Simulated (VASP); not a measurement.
# LiBH (Pnma) in VASP: notebook

LiBH is run at these levels: PBEsol; tasks: single point.

All numbers are computed with VASP 6.6.1; they aren't measurements. Logs are shortened: lines on timing, memory, paths and dates and some standing lists are left out, and cuts for length are marked.

## Step 1: The cell of the first run

Symmetry: Pnma, No. 62, orthorhombic system. The conventional cell has a = 5.909 Å, b = 3.083 Å, c = 6.477 Å, α = 90.00°, β = 90.00°, γ = 90.00°. Li (site symmetry m) has 3 H at 1.94 to 2.07 Å and 4 B at 2.27 to 2.33 Å within 2.6 Å. B (site symmetry m) has 1 H at 1.28 Å and 2 B at 1.67 Å within 1.7 Å. Within 1.7 Å of H (site symmetry m) lie 1 B at 1.28 Å.

## Step 2: Single point, PBEsol

Input file INCAR:

```
SYSTEM = LiBH
PREC = Accurate
ENCUT = 520
EDIFF = 1E-6
ISMEAR = 1
SIGMA = 0.1
LREAL = .False.
LASPH = .True.
NELM = 60
ALGO = Normal
ISIF = 2
LWAVE = .False.
LCHARG = .False.
GGA = PS
NBANDS = 26
```

Input file KPOINTS:

```
regular mesh
0
Gamma
  4 8 4
  0 0 0
```

Input file POSCAR:

```
LiBH
1.0
    5.9088480000      0.0000000000      0.0000000000
    0.0000000000      3.0829340000      0.0000000000
    0.0000000000      0.0000000000      6.4765310000
Li B H
4 4 4
Direct
    0.2476000000      0.7500000000      0.7102000000
    0.2524000000      0.2500000000      0.2102000000
    0.7476000000      0.7500000000      0.7898000000
    0.7524000000      0.2500000000      0.2898000000
    0.9484000000      0.2500000000      0.9878000000
    0.4484000000      0.2500000000      0.5122000000
    0.5516000000      0.7500000000      0.4878000000
    0.0516000000      0.7500000000      0.0122000000
    0.2331000000      0.2500000000      0.5299000000
    0.7331000000      0.2500000000      0.9701000000
    0.7669000000      0.7500000000      0.4701000000
    0.2669000000      0.7500000000      0.0299000000
```

Potentials or basis: VASP PAW PBE potentials, release 64 (Li_sv, B, H).

Launch:

```sh
cat potpaw_PBE.64/Li_sv/POTCAR potpaw_PBE.64/B/POTCAR potpaw_PBE.64/H/POTCAR > POTCAR
mpirun -np 1 vasp_std > vasp.out
```

OUTCAR:

```text
SYSTEM = LiBH
   PREC = Accurate
   ENCUT = 520
   EDIFF = 1E-6
   ISMEAR = 1
   LREAL = .False.
   LASPH = .True.
   NELM = 60
   ISIF = 2
   GGA = PS

 ion  position               nearest neighbor table
   1  0.248  0.750  0.710-   8 2.27   7 2.30   6 2.33   6 2.33
   2  0.252  0.250  0.210-   6 2.27   5 2.30   8 2.33   8 2.33
   3  0.748  0.750  0.790-   7 2.27   8 2.30   5 2.33   5 2.33
   4  0.752  0.250  0.290-   5 2.27   6 2.30   7 2.33   7 2.33
   5  0.948  0.250  0.988-  10 1.28   8 1.67   8 1.67   4 2.27   2 2.30   3 2.33   3 2.33
   6  0.448  0.250  0.512-   9 1.28   7 1.67   7 1.67   2 2.27   4 2.30   1 2.33   1 2.33
   7  0.552  0.750  0.488-  11 1.28   6 1.67   6 1.67   3 2.27   1 2.30   4 2.33   4 2.33
   8  0.052  0.750  0.012-  12 1.28   5 1.67   5 1.67   1 2.27   3 2.30   2 2.33   2 2.33
   9  0.233  0.250  0.530-   6 1.28
  10  0.733  0.250  0.970-   5 1.28
  11  0.767  0.750  0.470-   7 1.28
  12  0.267  0.750  0.030-   8 1.28

  LATTYP: Found a simple orthorhombic cell.
 ALAT       =     3.0829340000
 B/A-ratio  =     1.9166313648
 C/A-ratio  =     2.1007686185

  Lattice vectors:

 A1 = (   0.0000000000,  -3.0829340000,   0.0000000000)
 A2 = (   5.9088480000,   0.0000000000,   0.0000000000)
 A3 = (   0.0000000000,   0.0000000000,   6.4765310000)

Analysis of symmetry for initial positions (statically):
=====================================================================
 Subroutine PRICEL returns:
 Original cell was already a primitive cell.

 Routine SETGRP: Setting up the symmetry group for a
 simple orthorhombic supercell.

 Subroutine GETGRP returns: Found  8 space group operations
 (whereof  2 operations were pure point group operations)
 out of a pool of  8 trial point group operations.

The static configuration has the point symmetry S_2 .
 The point group associated with its full space group is D_2h.

Analysis of symmetry for dynamics (positions and initial velocities):
=====================================================================
 Subroutine PRICEL returns:
 Original cell was already a primitive cell.

 Routine SETGRP: Setting up the symmetry group for a
 simple orthorhombic supercell.

 Subroutine GETGRP returns: Found  8 space group operations
 (whereof  2 operations were pure point group operations)
 out of a pool of  8 trial point group operations.

The dynamic configuration has the point symmetry S_2 .
 The point group associated with its full space group is D_2h.

 Subroutine INISYM returns: Found  8 space group operations
 (whereof  2 operations are pure point group operations),
 and found     1 'primitive' translations

----------------------------------------------------------------------------------------

                                     Primitive cell

  volume of cell :     117.9803

  direct lattice vectors                    reciprocal lattice vectors
     5.908848000  0.000000000  0.000000000     0.169237726  0.000000000  0.000000000
     0.000000000  3.082934000  0.000000000     0.000000000  0.324366334  0.000000000
     0.000000000  0.000000000  6.476531000     0.000000000  0.000000000  0.154403646

  length of vectors
     5.908848000  3.082934000  6.476531000     0.169237726  0.324366334  0.154403646

  position of ions in fractional coordinates (direct lattice)
     0.247600000  0.750000000  0.710200000
     0.252400000  0.250000000  0.210200000
     0.747600000  0.750000000  0.789800000
     0.752400000  0.250000000  0.289800000
     0.948400000  0.250000000  0.987800000
     0.448400000  0.250000000  0.512200000
     0.551600000  0.750000000  0.487800000
     0.051600000  0.750000000  0.012200000
     0.233100000  0.250000000  0.529900000
     0.733100000  0.250000000  0.970100000
     0.766900000  0.750000000  0.470100000
     0.266900000  0.750000000  0.029900000

  ion indices of the primitive-cell ions
   primitive index   ion index
                 1           1
                 2           2
                 3           3
                 4           4
                 5           5
                 6           6
                 7           7
                 8           8
                 9           9
                10          10
                11          11
                12          12

----------------------------------------------------------------------------------------

 KPOINTS: regular mesh

Automatic generation of k-mesh.
 Grid dimensions read from file:
 generate k-points for:    4    8    4

 Generating k-lattice:

  Cartesian coordinates                     Fractional coordinates (reciprocal lattice)
     0.042309432  0.000000000  0.000000000     0.250000000  0.000000000  0.000000000
     0.000000000  0.040545792  0.000000000     0.000000000  0.125000000  0.000000000
     0.000000000  0.000000000  0.038600912     0.000000000  0.000000000  0.250000000

  Length of vectors
     0.042309432  0.040545792  0.038600912

  Shift w.r.t. Gamma in fractional coordinates (k-lattice)
     0.000000000  0.000000000  0.000000000

 Subroutine IBZKPT returns following result:
 ===========================================

 Found     45 irreducible k-points:

 Following reciprocal coordinates:
            Coordinates               Weight
  0.000000  0.000000  0.000000      1.000000
  0.250000  0.000000  0.000000      2.000000
  0.500000  0.000000  0.000000      1.000000
  0.000000  0.125000  0.000000      2.000000
  0.250000  0.125000  0.000000      4.000000
  0.500000  0.125000  0.000000      2.000000
[... 16 lines left out ...]
  0.250000  0.250000  0.250000      8.000000
  0.500000  0.250000  0.250000      4.000000
 [... further k-points ...]
   k-points           NKPTS =     45   k-points in BZ     NKDIM =     45   number of bands    NBANDS=     26
   number of dos      NEDOS =    301   number of ions     NIONS =     12
   total plane-waves  NPLWV =  55296
   dimension x,y,z NGX =    48 NGY =   24 NGZ =   48
   dimension x,y,z NGXF=    96 NGYF=   48 NGZF=   96
   ions per type =               4   4   4
   NGX,Y,Z   is equivalent  to a cutoff of  13.50, 12.94, 12.32 a.u.
   NGXF,Y,Z  is equivalent  to a cutoff of  27.01, 25.88, 24.64 a.u.
 SYSTEM =  LiBH
   PREC   = accura    normal or accurate (medium, high low for compatibility)
   ISTART =      0    job   : 0-new  1-cont  2-samecut
   ICHARG =      2    charge: 1-file 2-atom 10-const
   ISPIN  =      1    spin polarized calculation?
   LNONCOLLINEAR =      F non collinear calculations
   LSORBIT =      F    spin-orbit coupling
   LASPH  =      T    aspherical Exc in radial PAW
   ENCUT  =  520.0 eV  38.22 Ry    6.18 a.u.  10.99  5.73 12.04*2*pi/ulx,y,z
   NELM   =     60;   NELMIN=  2; NELMDL= -5     # of ELM steps
   EDIFF  = 0.1E-05   stopping-criterion for ELM
   LREAL  =      F    real-space projection
   EDIFFG = 0.1E-04   stopping-criterion for IOM
   NSW    =      0    number of steps for IOM
   IBRION =     -1    ionic relax: 0-MD 1-quasi-New 2-CG
   NFREE  =      0    steps in history (QN), initial steepest desc. (CG)
   ISIF   =      2    stress and relaxation
   ISYM   =      2    0-nonsym 1-usesym 2-fastsym
   POTIM  = 0.5000    time-step for ionic-motion
   TEBEG  =    0.0;   TEEND  =   0.0 temperature during run
   PSTRESS=    0.0 pullay stress
   NELECT =      28.0000    total number of electrons
   NUPDOWN=      -1.0000    fix difference up-down
   EMIN   =  10.00;   EMAX   =-10.00  energy-range for DOS
   EFERMI =   0.00;   METHOD = LEGACY
   ISMEAR =     1;   SIGMA  =   0.10  broadening in eV -4-tet -1-fermi 0-gaus
   EFERMI_NEDOS =   21; number of points for ismear=-14 and -15
   IALGO  =     38    algorithm
   IMIX   =      4    mixing-type and parameters
     AMIX     =   0.40;   BMIX     =  1.00
     AMIX_MAG =   1.60;   BMIX_MAG =  1.00
  volume/ion in A,a.u.               =       9.83        66.35
  Fermi-wavevector in a.u.,A,eV,Ry     =   1.013579  1.915387 13.977846  1.027343
  Thomas-Fermi vector in A             =   2.146756
   LORBIT       =      0    0 simple, 1 ext, 2 COOP (PROOUT), +10 PAW based schemes
   GGA     = PS    functional components
   LHFCALC =     F    Hartree Fock is set to
   AEXX    =    0.0000 exact exchange contribution
   IVDW    =     0    specifies the selected vdW correction
   LEPSILON=     F    determine dielectric tensor
   LRPA    =     F    only Hartree local field effects (RPA)
 non-spin polarized calculation
 Methfessel and Paxton  Order N= 1 SIGMA  =   0.10
  energy-cutoff  :      520.00
  volume of cell :      117.98
 maximum number of plane-waves:      3196
 NGX is ok and might be reduce to    48
   NGX = 21   NGY = 11   NGZ = 25

 number of electron      28.0000007 magnetization

 Free energy of the ion-electron system (eV)
  ---------------------------------------------------
  ext. energy  EPLUGINS =         0.00000000
  ---------------------------------------------------
  free energy    TOTEN  =       -51.50093900 eV

  energy without entropy =      -51.49752122  energy(sigma->0) =      -51.49979974

 E-fermi :   2.0020     XC(G=0):  -8.4808

 val. band max:        1.9874583881   @ k =   0.5000   0.5000   0.0000
 cond. band min:       2.0021294862   @ k =   0.5000   0.5000   0.2500
 fundamental gap:      0.0146710981
 Fermi energy:         2.0019865057

 k-point     1 :       0.0000    0.0000    0.0000
  band No.  band energies     occupation
      1     -43.7356      2.00000
      2     -43.7326      2.00000
      3     -43.7266      2.00000
      4     -43.7240      2.00000
      5      -8.8092      2.00000
      6      -8.4584      2.00000
[... 18 lines left out ...]
     25       9.9965      0.00000
     26      10.5411      0.00000

 k-point     2 :       0.2500    0.0000    0.0000
  band No.  band energies     occupation
      1     -43.7343      2.00000
      2     -43.7313      2.00000
      3     -43.7280      2.00000
      4     -43.7252      2.00000
      5      -8.7306      2.00000
      6      -8.4717      2.00000
[... 18 lines left out ...]
     25      10.2892      0.00000
     26      10.5121      0.00000

 k-point     3 :       0.5000    0.0000    0.0000
  band No.  band energies     occupation
      1     -43.7312      2.00000
      2     -43.7312      2.00000
      3     -43.7283      2.00000
      4     -43.7283      2.00000
      5      -8.5677      2.00000
      6      -8.5677      2.00000
[... 18 lines left out ...]
     25      10.6204      0.00000
     26      10.6205      0.00000

 k-point     4 :       0.0000    0.1250    0.0000
  band No.  band energies     occupation
      1     -43.7345      2.00000
      2     -43.7317      2.00000
      3     -43.7256      2.00000
      4     -43.7231      2.00000
      5      -8.6435      2.00000
      6      -8.2874      2.00000
[... 18 lines left out ...]
     25      10.0262      0.00000
     26      10.3568      0.00000
[... 496 lines left out ...]
      1     -43.7314      2.00000
      2     -43.7299      2.00000
      3     -43.7226      2.00000
      4     -43.7213      2.00000
      5      -8.1017      2.00000
      6      -7.8409      2.00000
[... 18 lines left out ...]
     25       9.6068      0.00000
     26       9.7422      0.00000

 k-point    23 :       0.2500    0.2500    0.2500
  band No.  band energies     occupation
      1     -43.7301      2.00000
      2     -43.7286      2.00000
      3     -43.7239      2.00000
      4     -43.7226      2.00000
      5      -8.0336      2.00000
      6      -7.8409      2.00000
[... 18 lines left out ...]
     25       9.4364      0.00000
     26      10.2964      0.00000

 k-point    24 :       0.5000    0.2500    0.2500
  band No.  band energies     occupation
      1     -43.7270      2.00000
      2     -43.7270      2.00000
      3     -43.7256      2.00000
      4     -43.7256      2.00000
      5      -7.9017      2.00000
      6      -7.9017      2.00000
[... 18 lines left out ...]
     25      10.3802      0.00000
     26      10.3803      0.00000

 [... further k-points ...]

------------------------ aborting loop because EDIFF is reached ----------------------------------------

  FORCE on cell =-STRESS in cart. coord.  units (eV):
  Direction    XX          YY          ZZ          XY          YZ          ZX
  --------------------------------------------------------------------------------------
  -------------------------------------------------------------------------------------
  Total       -0.8272940     -0.5137859     -0.8426591     -0.0000000      0.0000000      0.0000000
  in kB      -11.2346863     -6.9772337    -11.4433453     -0.0000000      0.0000000      0.0000000
  external PRESSURE =      -9.8850884 kB  Pullay stress =       0.0000000 kB

 VOLUME and BASIS-vectors are now :
 -----------------------------------------------------------------------------
  energy-cutoff  :      520.00
  volume of cell :      117.98
      direct lattice vectors                 reciprocal lattice vectors
     5.908848000  0.000000000  0.000000000     0.169237726  0.000000000  0.000000000
     0.000000000  3.082934000  0.000000000     0.000000000  0.324366334  0.000000000
     0.000000000  0.000000000  6.476531000     0.000000000  0.000000000  0.154403646

 POSITION                                       TOTAL-FORCE (eV/Angst)
 -----------------------------------------------------------------------------------
      1.46303      2.31220      4.59963        -0.024311      0.000000     -0.032590
      1.49139      0.77073      1.36137         0.024311      0.000000     -0.032590
      4.41745      2.31220      5.11516        -0.024311     -0.000000      0.032590
      4.44582      0.77073      1.87690         0.024311      0.000000      0.032590
      5.60395      0.77073      6.39752         0.015777      0.000000     -0.053523
      2.64953      0.77073      3.31728         0.015777     -0.000000      0.053523
      3.25932      2.31220      3.15925        -0.015777      0.000000     -0.053523
      0.30490      2.31220      0.07901        -0.015777      0.000000      0.053523
      1.37735      0.77073      3.43191        -0.062978      0.000000     -0.038036
      4.33178      0.77073      6.28288        -0.062978      0.000000      0.038036
      4.53150      2.31220      3.04462         0.062978      0.000000      0.038036
      1.57707      2.31220      0.19365         0.062978      0.000000     -0.038036
 -----------------------------------------------------------------------------------
    total drift:                               -0.000000      0.000000      0.000000

  FREE ENERGIE OF THE ION-ELECTRON SYSTEM (eV)
  ---------------------------------------------------
  free  energy   TOTEN  =       -51.5009389998 eV

  energy  without entropy=      -51.4975212176  energy(sigma->0) =      -51.49979974
```

Run time: 2.7 min. Hardware: 1 thread of Oxide Virtual Turin-like, shared host; peak memory 0.24 GiB.

Results:

```yaml
Free_energy: -51.5009 eV
Largest_force: 0.074 eV/Å
Band_gap_on_the_k_mesh: zero (bands 14 and 15 overlap by 0.03 eV)
```

Forces in eV/Å, atoms in the order of the input:
```
Li  -0.024  0.000 -0.033
Li   0.024  0.000 -0.033
Li  -0.024  0.000  0.033
Li   0.024  0.000  0.033
B    0.016  0.000 -0.054
B    0.016  0.000  0.054
B   -0.016  0.000 -0.054
B   -0.016  0.000  0.054
H   -0.063  0.000 -0.038
H   -0.063  0.000  0.038
H    0.063  0.000  0.038
H    0.063  0.000 -0.038
```

Levels at points of the mesh, in eV from the Fermi level:
| k point | band 11 | band 12 | band 13 | band 14 | band 15 | band 16 | band 17 | band 18 |
| --- | --- | --- | --- | --- | --- | --- | --- | --- |
| (0.00, 0.00, 0.00) | -3.03 | -2.86 | -1.83 | -1.66 | 1.92 | 2.91 | 4.43 | 4.60 |
| (0.50, 0.00, 0.00) | -2.57 | -2.57 | -1.74 | -1.74 | 1.31 | 1.31 | 3.62 | 3.62 |
| (0.00, 0.50, 0.00) | -4.20 | -4.20 | -0.56 | -0.56 | 0.71 | 0.71 | 2.37 | 2.37 |
| (0.50, 0.50, 0.00) | -4.60 | -4.60 | -0.01 | -0.01 | -0.01 | -0.01 | 4.26 | 4.26 |
| (0.00, 0.00, 0.50) | -2.47 | -2.47 | -1.74 | -1.74 | 2.73 | 2.73 | 3.60 | 3.60 |
| (0.50, 0.00, 0.50) | -2.61 | -2.61 | -1.74 | -1.74 | 2.22 | 2.22 | 2.36 | 2.36 |
| (0.00, 0.50, 0.50) | -4.32 | -4.32 | -0.52 | -0.52 | 0.41 | 0.41 | 3.56 | 3.56 |
| (0.50, 0.50, 0.50) | -4.62 | -4.62 | 0.01 | 0.01 | 0.01 | 0.01 | 5.12 | 5.12 |

Caveat: the cutoff is under 1.25 times the usual one of these potentials, so pressure, stress and relaxed cells hold a basis-set (Pulay) error; the PAW data sets were made with another functional, which shifts forces and pressure a little.

## Step 3: Single point, PBEsol

Input file INCAR:

```
ALGO = Normal
EDIFF = 1E-7
ENCUT = 520
GGA = PS
ISIF = 2
ISMEAR = 1
LASPH = True
LCHARG = False
LREAL = False
LWAVE = False
NBANDS = 26
NELM = 80
PREC = Accurate
SIGMA = 0.1
```

Input file KPOINTS:

```
k-points
0
Gamma
  4 8 4
```

POSCAR is that of step 2.

Potentials or basis: VASP PAW PBE potentials, release 64 (Li_sv, B, H).

Launch:

```sh
cat potpaw_PBE.64/Li_sv/POTCAR potpaw_PBE.64/B/POTCAR potpaw_PBE.64/H/POTCAR > POTCAR
mpirun -np 1 vasp_std > vasp.out
```

Wall time 2.8 min (1 thread of Oxide Virtual Turin-like, shared host); peak memory 0.25 GiB.

Results (log left out):

- Free energy: -51.5009 eV
- Largest force: 0.074 eV/Å
- Band gap on the k mesh: zero (bands 14 and 15 overlap by 0.03 eV)

Forces on the atoms (eV/Å):
```
Li  -0.024  0.000 -0.033
Li   0.024  0.000 -0.033
Li  -0.024  0.000  0.033
Li   0.024  0.000  0.033
B    0.016  0.000 -0.054
B    0.016  0.000  0.054
B   -0.016  0.000 -0.054
B   -0.016  0.000  0.054
H   -0.063  0.000 -0.038
H   -0.063  0.000  0.038
H    0.063  0.000  0.038
H    0.063  0.000 -0.038
```

Levels at points of the mesh, in eV from the Fermi level:
| k point | band 10 | band 11 | band 12 | band 13 | band 14 | band 15 | band 16 | band 17 | band 18 | band 19 |
| --- | --- | --- | --- | --- | --- | --- | --- | --- | --- | --- |
| (0.00, 0.00, 0.00) | -3.70 | -3.03 | -2.86 | -1.83 | -1.66 | 1.92 | 2.91 | 4.43 | 4.60 | 4.78 |
| (0.50, 0.00, 0.00) | -3.39 | -2.57 | -2.57 | -1.74 | -1.74 | 1.31 | 1.31 | 3.62 | 3.62 | 5.80 |
| (0.00, 0.50, 0.00) | -4.72 | -4.20 | -4.20 | -0.56 | -0.56 | 0.71 | 0.71 | 2.37 | 2.37 | 3.56 |
| (0.50, 0.50, 0.00) | -4.60 | -4.60 | -4.60 | -0.01 | -0.01 | -0.01 | -0.01 | 4.26 | 4.26 | 4.26 |
| (0.00, 0.00, 0.50) | -4.21 | -2.47 | -2.47 | -1.74 | -1.74 | 2.73 | 2.73 | 3.60 | 3.60 | 5.07 |
| (0.50, 0.00, 0.50) | -3.24 | -2.61 | -2.61 | -1.74 | -1.74 | 2.22 | 2.22 | 2.36 | 2.36 | 5.69 |
| (0.00, 0.50, 0.50) | -4.63 | -4.32 | -4.32 | -0.52 | -0.52 | 0.41 | 0.41 | 3.56 | 3.56 | 3.77 |
| (0.50, 0.50, 0.50) | -4.62 | -4.62 | -4.62 | 0.01 | 0.01 | 0.01 | 0.01 | 5.12 | 5.12 | 5.12 |

Caveat: the cutoff is under 1.25 times the usual one of these potentials, so pressure, stress and relaxed cells hold a basis-set (Pulay) error; the PAW data sets were made with another functional, which shifts forces and pressure a little.
